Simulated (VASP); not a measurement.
# IrOs (P-6m2) in VASP: single point with PBEsol

Aim: the single point of IrOs with PBEsol.

Everything below comes from runs of VASP 6.6.1. Logs are shortened: lines on timing, memory, paths and dates and some standing lists are left out, and cuts for length are marked.

### Step 1. The cell of the first run

Symmetry: P-6m2, No. 187, hexagonal system. Conventional cell: a = 2.744 Å, b = 2.744 Å, c = 4.361 Å, α = 90.00°, β = 90.00°, γ = 120.00°. Os (site symmetry -6m2) has 6 Ir at 2.70 Å and 6 Os at 2.74 Å within 3.6 Å. Ir (site symmetry -6m2) has 6 Os at 2.70 Å and 6 Ir at 2.74 Å within 3.6 Å.

### Step 2. Single point, PBEsol

The input, INCAR:

```
ALGO     = Normal         # electronic algorithm
EDIFF    = 1E-6           # SCF threshold, eV
ENCUT    = 600            # plane-wave cutoff, eV
GGA      = PS             # functional
GGA_COMPAT= False        
ISIF     = 2              # what is computed and relaxed
ISMEAR   = 0              # smearing method
LASPH    = True           # aspherical terms in the spheres
LCHARG   = False          # write CHGCAR
LREAL    = False          # projectors in reciprocal space
LWAVE    = False          # write WAVECAR
NBANDS   = 82             # bands
NELM     = 120            # most SCF steps
PREC     = Accurate       # precision mode
SIGMA    = 0.1            # smearing width, eV
```

The input, KPOINTS:

```
k-points
0
Gamma
  3 3 2
```

The input, POSCAR:

```
IrOs
1.0
    5.4872462142      0.0000000000      0.0000000000
   -2.7436231071      4.7520946183      0.0000000000
    0.0000000000      0.0000000000      8.7217600000
Os Ir
8 8
Direct
    0.1666666667      0.3333333333      0.0000000000
    0.1666666667      0.3333333333      0.5000000000
    0.1666666667      0.8333333333      0.0000000000
    0.1666666667      0.8333333333      0.5000000000
    0.6666666667      0.3333333333      0.0000000000
    0.6666666667      0.3333333333      0.5000000000
    0.6666666667      0.8333333333      0.0000000000
    0.6666666667      0.8333333333      0.5000000000
    0.3333333333      0.1666666667      0.2500000000
    0.3333333333      0.1666666667      0.7500000000
    0.3333333333      0.6666666667      0.2500000000
    0.3333333333      0.6666666667      0.7500000000
    0.8333333333      0.1666666667      0.2500000000
    0.8333333333      0.1666666667      0.7500000000
    0.8333333333      0.6666666667      0.2500000000
    0.8333333333      0.6666666667      0.7500000000
```

Potentials or basis: VASP PAW PBE potentials, release 64 (Os, Ir).

The run is started by

```bash
$ cat potpaw_PBE.64/Os/POTCAR potpaw_PBE.64/Ir/POTCAR > POTCAR
$ mpirun -np 1 vasp_std > vasp.out
```

OUTCAR:

```text
EDIFF = 1E-6
   ENCUT = 600
   GGA = PS
   ISIF = 2
   ISMEAR = 0
   LASPH = True
   LREAL = False
   NELM = 120
   PREC = Accurate

 ion  position               nearest neighbor table
   1  0.167  0.333  0.000-   9 2.70  10 2.70  11 2.70  12 2.70  13 2.70  14 2.70   3 2.74   7 2.74
                             3 2.74   7 2.74   5 2.74   5 2.74
   2  0.167  0.333  0.500-   9 2.70  10 2.70  11 2.70  12 2.70  13 2.70  14 2.70   4 2.74   8 2.74
                             4 2.74   8 2.74   6 2.74   6 2.74
   3  0.167  0.833  0.000-  11 2.70  12 2.70   9 2.70  10 2.70  15 2.70  16 2.70   1 2.74   5 2.74
                             1 2.74   5 2.74   7 2.74   7 2.74
   4  0.167  0.833  0.500-  11 2.70  12 2.70   9 2.70  10 2.70  15 2.70  16 2.70   2 2.74   6 2.74
                             2 2.74   6 2.74   8 2.74   8 2.74
   5  0.667  0.333  0.000-  13 2.70  14 2.70  15 2.70  16 2.70   9 2.70  10 2.70   3 2.74   7 2.74
                             7 2.74   3 2.74   1 2.74   1 2.74
   6  0.667  0.333  0.500-  13 2.70  14 2.70  15 2.70  16 2.70   9 2.70  10 2.70   4 2.74   8 2.74
                             8 2.74   4 2.74   2 2.74   2 2.74
   7  0.667  0.833  0.000-  15 2.70  16 2.70  13 2.70  14 2.70  11 2.70  12 2.70   1 2.74   5 2.74
                             5 2.74   1 2.74   3 2.74   3 2.74
   8  0.667  0.833  0.500-  15 2.70  16 2.70  13 2.70  14 2.70  11 2.70  12 2.70   2 2.74   6 2.74
                             6 2.74   2 2.74   4 2.74   4 2.74
   9  0.333  0.167  0.250-   1 2.70   2 2.70   3 2.70   4 2.70   5 2.70   6 2.70  11 2.74  15 2.74
                            11 2.74  15 2.74  13 2.74  13 2.74
  10  0.333  0.167  0.750-   1 2.70   2 2.70   3 2.70   4 2.70   5 2.70   6 2.70  12 2.74  16 2.74
                            12 2.74  16 2.74  14 2.74  14 2.74
  11  0.333  0.667  0.250-   3 2.70   4 2.70   1 2.70   2 2.70   7 2.70   8 2.70   9 2.74  13 2.74
                             9 2.74  13 2.74  15 2.74  15 2.74
[... 15 lines left out ...]
  Lattice vectors:

 A1 = (   5.4872462142,   0.0000000000,   0.0000000000)
 A2 = (  -2.7436231071,   4.7520946183,   0.0000000000)
 A3 = (   0.0000000000,   0.0000000000,   8.7217600000)

Analysis of symmetry for initial positions (statically):
=====================================================================
 Subroutine PRICEL returns following result:

  LATTYP: Found a hexagonal cell.
 ALAT       =     2.7436231071
 C/A-ratio  =     1.5894602975

  Lattice vectors:

 A1 = (   2.7436231071,   0.0000000000,   0.0000000000)
 A2 = (  -1.3718115535,   2.3760473092,   0.0000000000)
 A3 = (   0.0000000000,   0.0000000000,   4.3608800000)

   8 primitive cells build up your supercell.

 Routine SETGRP: Setting up the symmetry group for a
 hexagonal supercell.

 Subroutine GETGRP returns: Found 12 space group operations
 (whereof 12 operations were pure point group operations)
 out of a pool of 24 trial point group operations.

The static configuration has the point symmetry D_3h.

Analysis of symmetry for dynamics (positions and initial velocities):
=====================================================================
 Subroutine PRICEL returns following result:

  LATTYP: Found a hexagonal cell.
 ALAT       =     2.7436231071
 C/A-ratio  =     1.5894602975

  Lattice vectors:

 A1 = (   2.7436231071,   0.0000000000,   0.0000000000)
 A2 = (  -1.3718115535,   2.3760473092,   0.0000000000)
 A3 = (   0.0000000000,   0.0000000000,   4.3608800000)

   8 primitive cells build up your supercell.

 Routine SETGRP: Setting up the symmetry group for a
 hexagonal supercell.

 Subroutine GETGRP returns: Found 12 space group operations
 (whereof 12 operations were pure point group operations)
 out of a pool of 24 trial point group operations.

The dynamic configuration has the point symmetry D_3h.

 Subroutine INISYM returns: Found 12 space group operations
 (whereof 12 operations are pure point group operations),
 and found     8 'primitive' translations

----------------------------------------------------------------------------------------

                                     Primitive cell

  volume of cell :      28.4285

  direct lattice vectors                    reciprocal lattice vectors
     2.743623107  0.000000000  0.000000000     0.364481549  0.210433520  0.000000000
    -1.371811554  2.376047309  0.000000000     0.000000000  0.420867041  0.000000000
     0.000000000  0.000000000  4.360880000     0.000000000  0.000000000  0.229311515

  length of vectors
     2.743623107  2.743623107  4.360880000     0.420867041  0.420867041  0.229311515

  position of ions in fractional coordinates (direct lattice)
     0.333333333  0.666666667  0.000000000
     0.666666667  0.333333333  0.500000000

  ion indices of the primitive-cell ions
   primitive index   ion index
                 1           1
                 2           9

----------------------------------------------------------------------------------------

 KPOINTS: k-points

Automatic generation of k-mesh.
 Grid dimensions read from file:
 generate k-points for:    3    3    2

 Generating k-lattice:

  Cartesian coordinates                     Fractional coordinates (reciprocal lattice)
     0.060746925  0.035072253  0.000000000     0.333333333  0.000000000  0.000000000
     0.000000000  0.070144507  0.000000000     0.000000000  0.333333333  0.000000000
     0.000000000  0.000000000  0.057327879     0.000000000  0.000000000  0.500000000

  Length of vectors
     0.070144507  0.070144507  0.057327879

  Shift w.r.t. Gamma in fractional coordinates (k-lattice)
     0.000000000  0.000000000  0.000000000

 Subroutine IBZKPT returns following result:
 ===========================================

 Found      6 irreducible k-points:

 Following reciprocal coordinates:
            Coordinates               Weight
  0.000000  0.000000  0.000000      1.000000
  0.333333  0.000000  0.000000      6.000000
  0.333333  0.333333  0.000000      2.000000
  0.000000  0.000000  0.500000      1.000000
  0.333333  0.000000  0.500000      6.000000
  0.333333  0.333333  0.500000      2.000000
   k-points           NKPTS =      6   k-points in BZ     NKDIM =      6   number of bands    NBANDS=     82
   number of dos      NEDOS =    301   number of ions     NIONS =     16
   total plane-waves  NPLWV = 161280
   dimension x,y,z NGX =    48 NGY =   48 NGZ =   70
   dimension x,y,z NGXF=    96 NGYF=   96 NGZF=  140
   ions per type =               8   8
   NGX,Y,Z   is equivalent  to a cutoff of  14.54, 14.54, 13.34 a.u.
   NGXF,Y,Z  is equivalent  to a cutoff of  29.08, 29.08, 26.69 a.u.
 SYSTEM =  unknown system
   PREC   = accura    normal or accurate (medium, high low for compatibility)
   ISTART =      0    job   : 0-new  1-cont  2-samecut
   ICHARG =      2    charge: 1-file 2-atom 10-const
   ISPIN  =      1    spin polarized calculation?
   LNONCOLLINEAR =      F non collinear calculations
   LSORBIT =      F    spin-orbit coupling
   LASPH  =      T    aspherical Exc in radial PAW
   ENCUT  =  600.0 eV  44.10 Ry    6.64 a.u.  10.96 10.96 17.42*2*pi/ulx,y,z
   NELM   =    120;   NELMIN=  2; NELMDL= -5     # of ELM steps
   EDIFF  = 0.1E-05   stopping-criterion for ELM
   LREAL  =      F    real-space projection
   EDIFFG = 0.1E-04   stopping-criterion for IOM
   NSW    =      0    number of steps for IOM
   IBRION =     -1    ionic relax: 0-MD 1-quasi-New 2-CG
   NFREE  =      0    steps in history (QN), initial steepest desc. (CG)
   ISIF   =      2    stress and relaxation
   ISYM   =      2    0-nonsym 1-usesym 2-fastsym
   POTIM  = 0.5000    time-step for ionic-motion
   TEBEG  =    0.0;   TEEND  =   0.0 temperature during run
   PSTRESS=    0.0 pullay stress
   NELECT =     136.0000    total number of electrons
   NUPDOWN=      -1.0000    fix difference up-down
   EMIN   =  10.00;   EMAX   =-10.00  energy-range for DOS
   EFERMI =   0.00;   METHOD = LEGACY
   ISMEAR =     0;   SIGMA  =   0.10  broadening in eV -4-tet -1-fermi 0-gaus
   EFERMI_NEDOS =   21; number of points for ismear=-14 and -15
   IALGO  =     38    algorithm
   IMIX   =      4    mixing-type and parameters
     AMIX     =   0.40;   BMIX     =  1.00
     AMIX_MAG =   1.60;   BMIX_MAG =  1.00
  volume/ion in A,a.u.               =      14.21        95.92
  Fermi-wavevector in a.u.,A,eV,Ry     =   1.379240  2.606386 25.882412  1.902304
  Thomas-Fermi vector in A             =   2.504228
   LORBIT       =      0    0 simple, 1 ext, 2 COOP (PROOUT), +10 PAW based schemes
   GGA     = PS    functional components
   LHFCALC =     F    Hartree Fock is set to
   AEXX    =    0.0000 exact exchange contribution
   IVDW    =     0    specifies the selected vdW correction
   LEPSILON=     F    determine dielectric tensor
   LRPA    =     F    only Hartree local field effects (RPA)
 non-spin polarized calculation
 Gauss-broadening in eV      SIGMA  =   0.10
  energy-cutoff  :      600.00
  volume of cell :      227.43
 maximum number of plane-waves:      7596
 NGX is ok and might be reduce to    48
   NGX = 21   NGY = 21   NGZ = 35

 number of electron     136.0000003 magnetization

 Free energy of the ion-electron system (eV)
  ---------------------------------------------------
  ext. energy  EPLUGINS =         0.00000000
  ---------------------------------------------------
  free energy    TOTEN  =      -175.15571077 eV

  energy without entropy =     -175.05535685  energy(sigma->0) =     -175.10553381

 E-fermi :   9.8409     XC(G=0): -14.0708

 val. band max:        9.8002918138   @ k =   0.3333   0.0000   0.0000
 cond. band min:       9.9188799522   @ k =   0.3333   0.3333   0.5000
 fundamental gap:      0.1185881383
 Fermi energy:         9.8408828091

 k-point     1 :       0.0000    0.0000    0.0000
  band No.  band energies     occupation
      1      -1.3816      2.00000
      2       0.9073      2.00000
      3       1.0474      2.00000
      4       1.7581      2.00000
      5       2.0546      2.00000
      6       2.0546      2.00000
[... 487 lines left out ...]
     79      10.7594      0.00000
     80      10.7603      0.00000
 [bands above 80 left out]

------------------------ aborting loop because EDIFF is reached ----------------------------------------

  FORCE on cell =-STRESS in cart. coord.  units (eV):
  Direction    XX          YY          ZZ          XY          YZ          ZX
  --------------------------------------------------------------------------------------
  -------------------------------------------------------------------------------------
  Total       -9.6893710     -9.6893710     -2.2147834      0.0000000      0.0000000     -0.0000000
  in kB      -68.2594063    -68.2594063    -15.6026436      0.0000000      0.0000000     -0.0000000
  external PRESSURE =     -50.7071521 kB  Pullay stress =       0.0000000 kB

 VOLUME and BASIS-vectors are now :
 -----------------------------------------------------------------------------
  energy-cutoff  :      600.00
  volume of cell :      227.43
      direct lattice vectors                 reciprocal lattice vectors
     5.487246214  0.000000000  0.000000000     0.182240775  0.105216760  0.000000000
    -2.743623107  4.752094618  0.000000000     0.000000000  0.210433520  0.000000000
     0.000000000  0.000000000  8.721760000     0.000000000  0.000000000  0.114655758

 POSITION                                       TOTAL-FORCE (eV/Angst)
 -----------------------------------------------------------------------------------
      0.00000      1.58403      0.00000        -0.000000      0.000000      0.000000
      0.00000      1.58403      4.36088        -0.000000      0.000000      0.000000
     -1.37181      3.96008      0.00000        -0.000000     -0.000000      0.000000
     -1.37181      3.96008      4.36088         0.000000      0.000000      0.000000
      2.74362      1.58403      0.00000        -0.000000      0.000000      0.000000
      2.74362      1.58403      4.36088        -0.000000      0.000000      0.000000
[... 8 lines left out ...]
      2.74362      3.16806      2.18044         0.000000     -0.000000     -0.000000
      2.74362      3.16806      6.54132         0.000000     -0.000000     -0.000000
 -----------------------------------------------------------------------------------
    total drift:                                0.000000     -0.000000     -0.000000

  FREE ENERGIE OF THE ION-ELECTRON SYSTEM (eV)
  ---------------------------------------------------
  free  energy   TOTEN  =      -175.1557107711 eV

  energy  without entropy=     -175.0553568550  energy(sigma->0) =     -175.10553381
```

Run time: 5.5 min. Hardware: 1 thread of Intel Xeon Platinum 8488C (Sapphire Rapids), shared host; peak memory 0.44 GiB.

Results:

```
Free energy            : -175.1557 eV
Pressure               : -5.1 GPa
Band gap on the k mesh : zero (bands 68 and 69 overlap by 1.19 eV)
```

Stress tensor (GPa, compression positive):
```
-6.83  0.00  0.00
 0.00 -6.83  0.00
 0.00  0.00 -1.56
```

Caveat: the k points lie up to 0.44 Å⁻¹ apart, too coarse for converged energies and pressures of a metal; the PAW data sets were made with another functional, which shifts forces and pressure a little; spin-orbit coupling is left out, which moves the levels of the heavy elements.
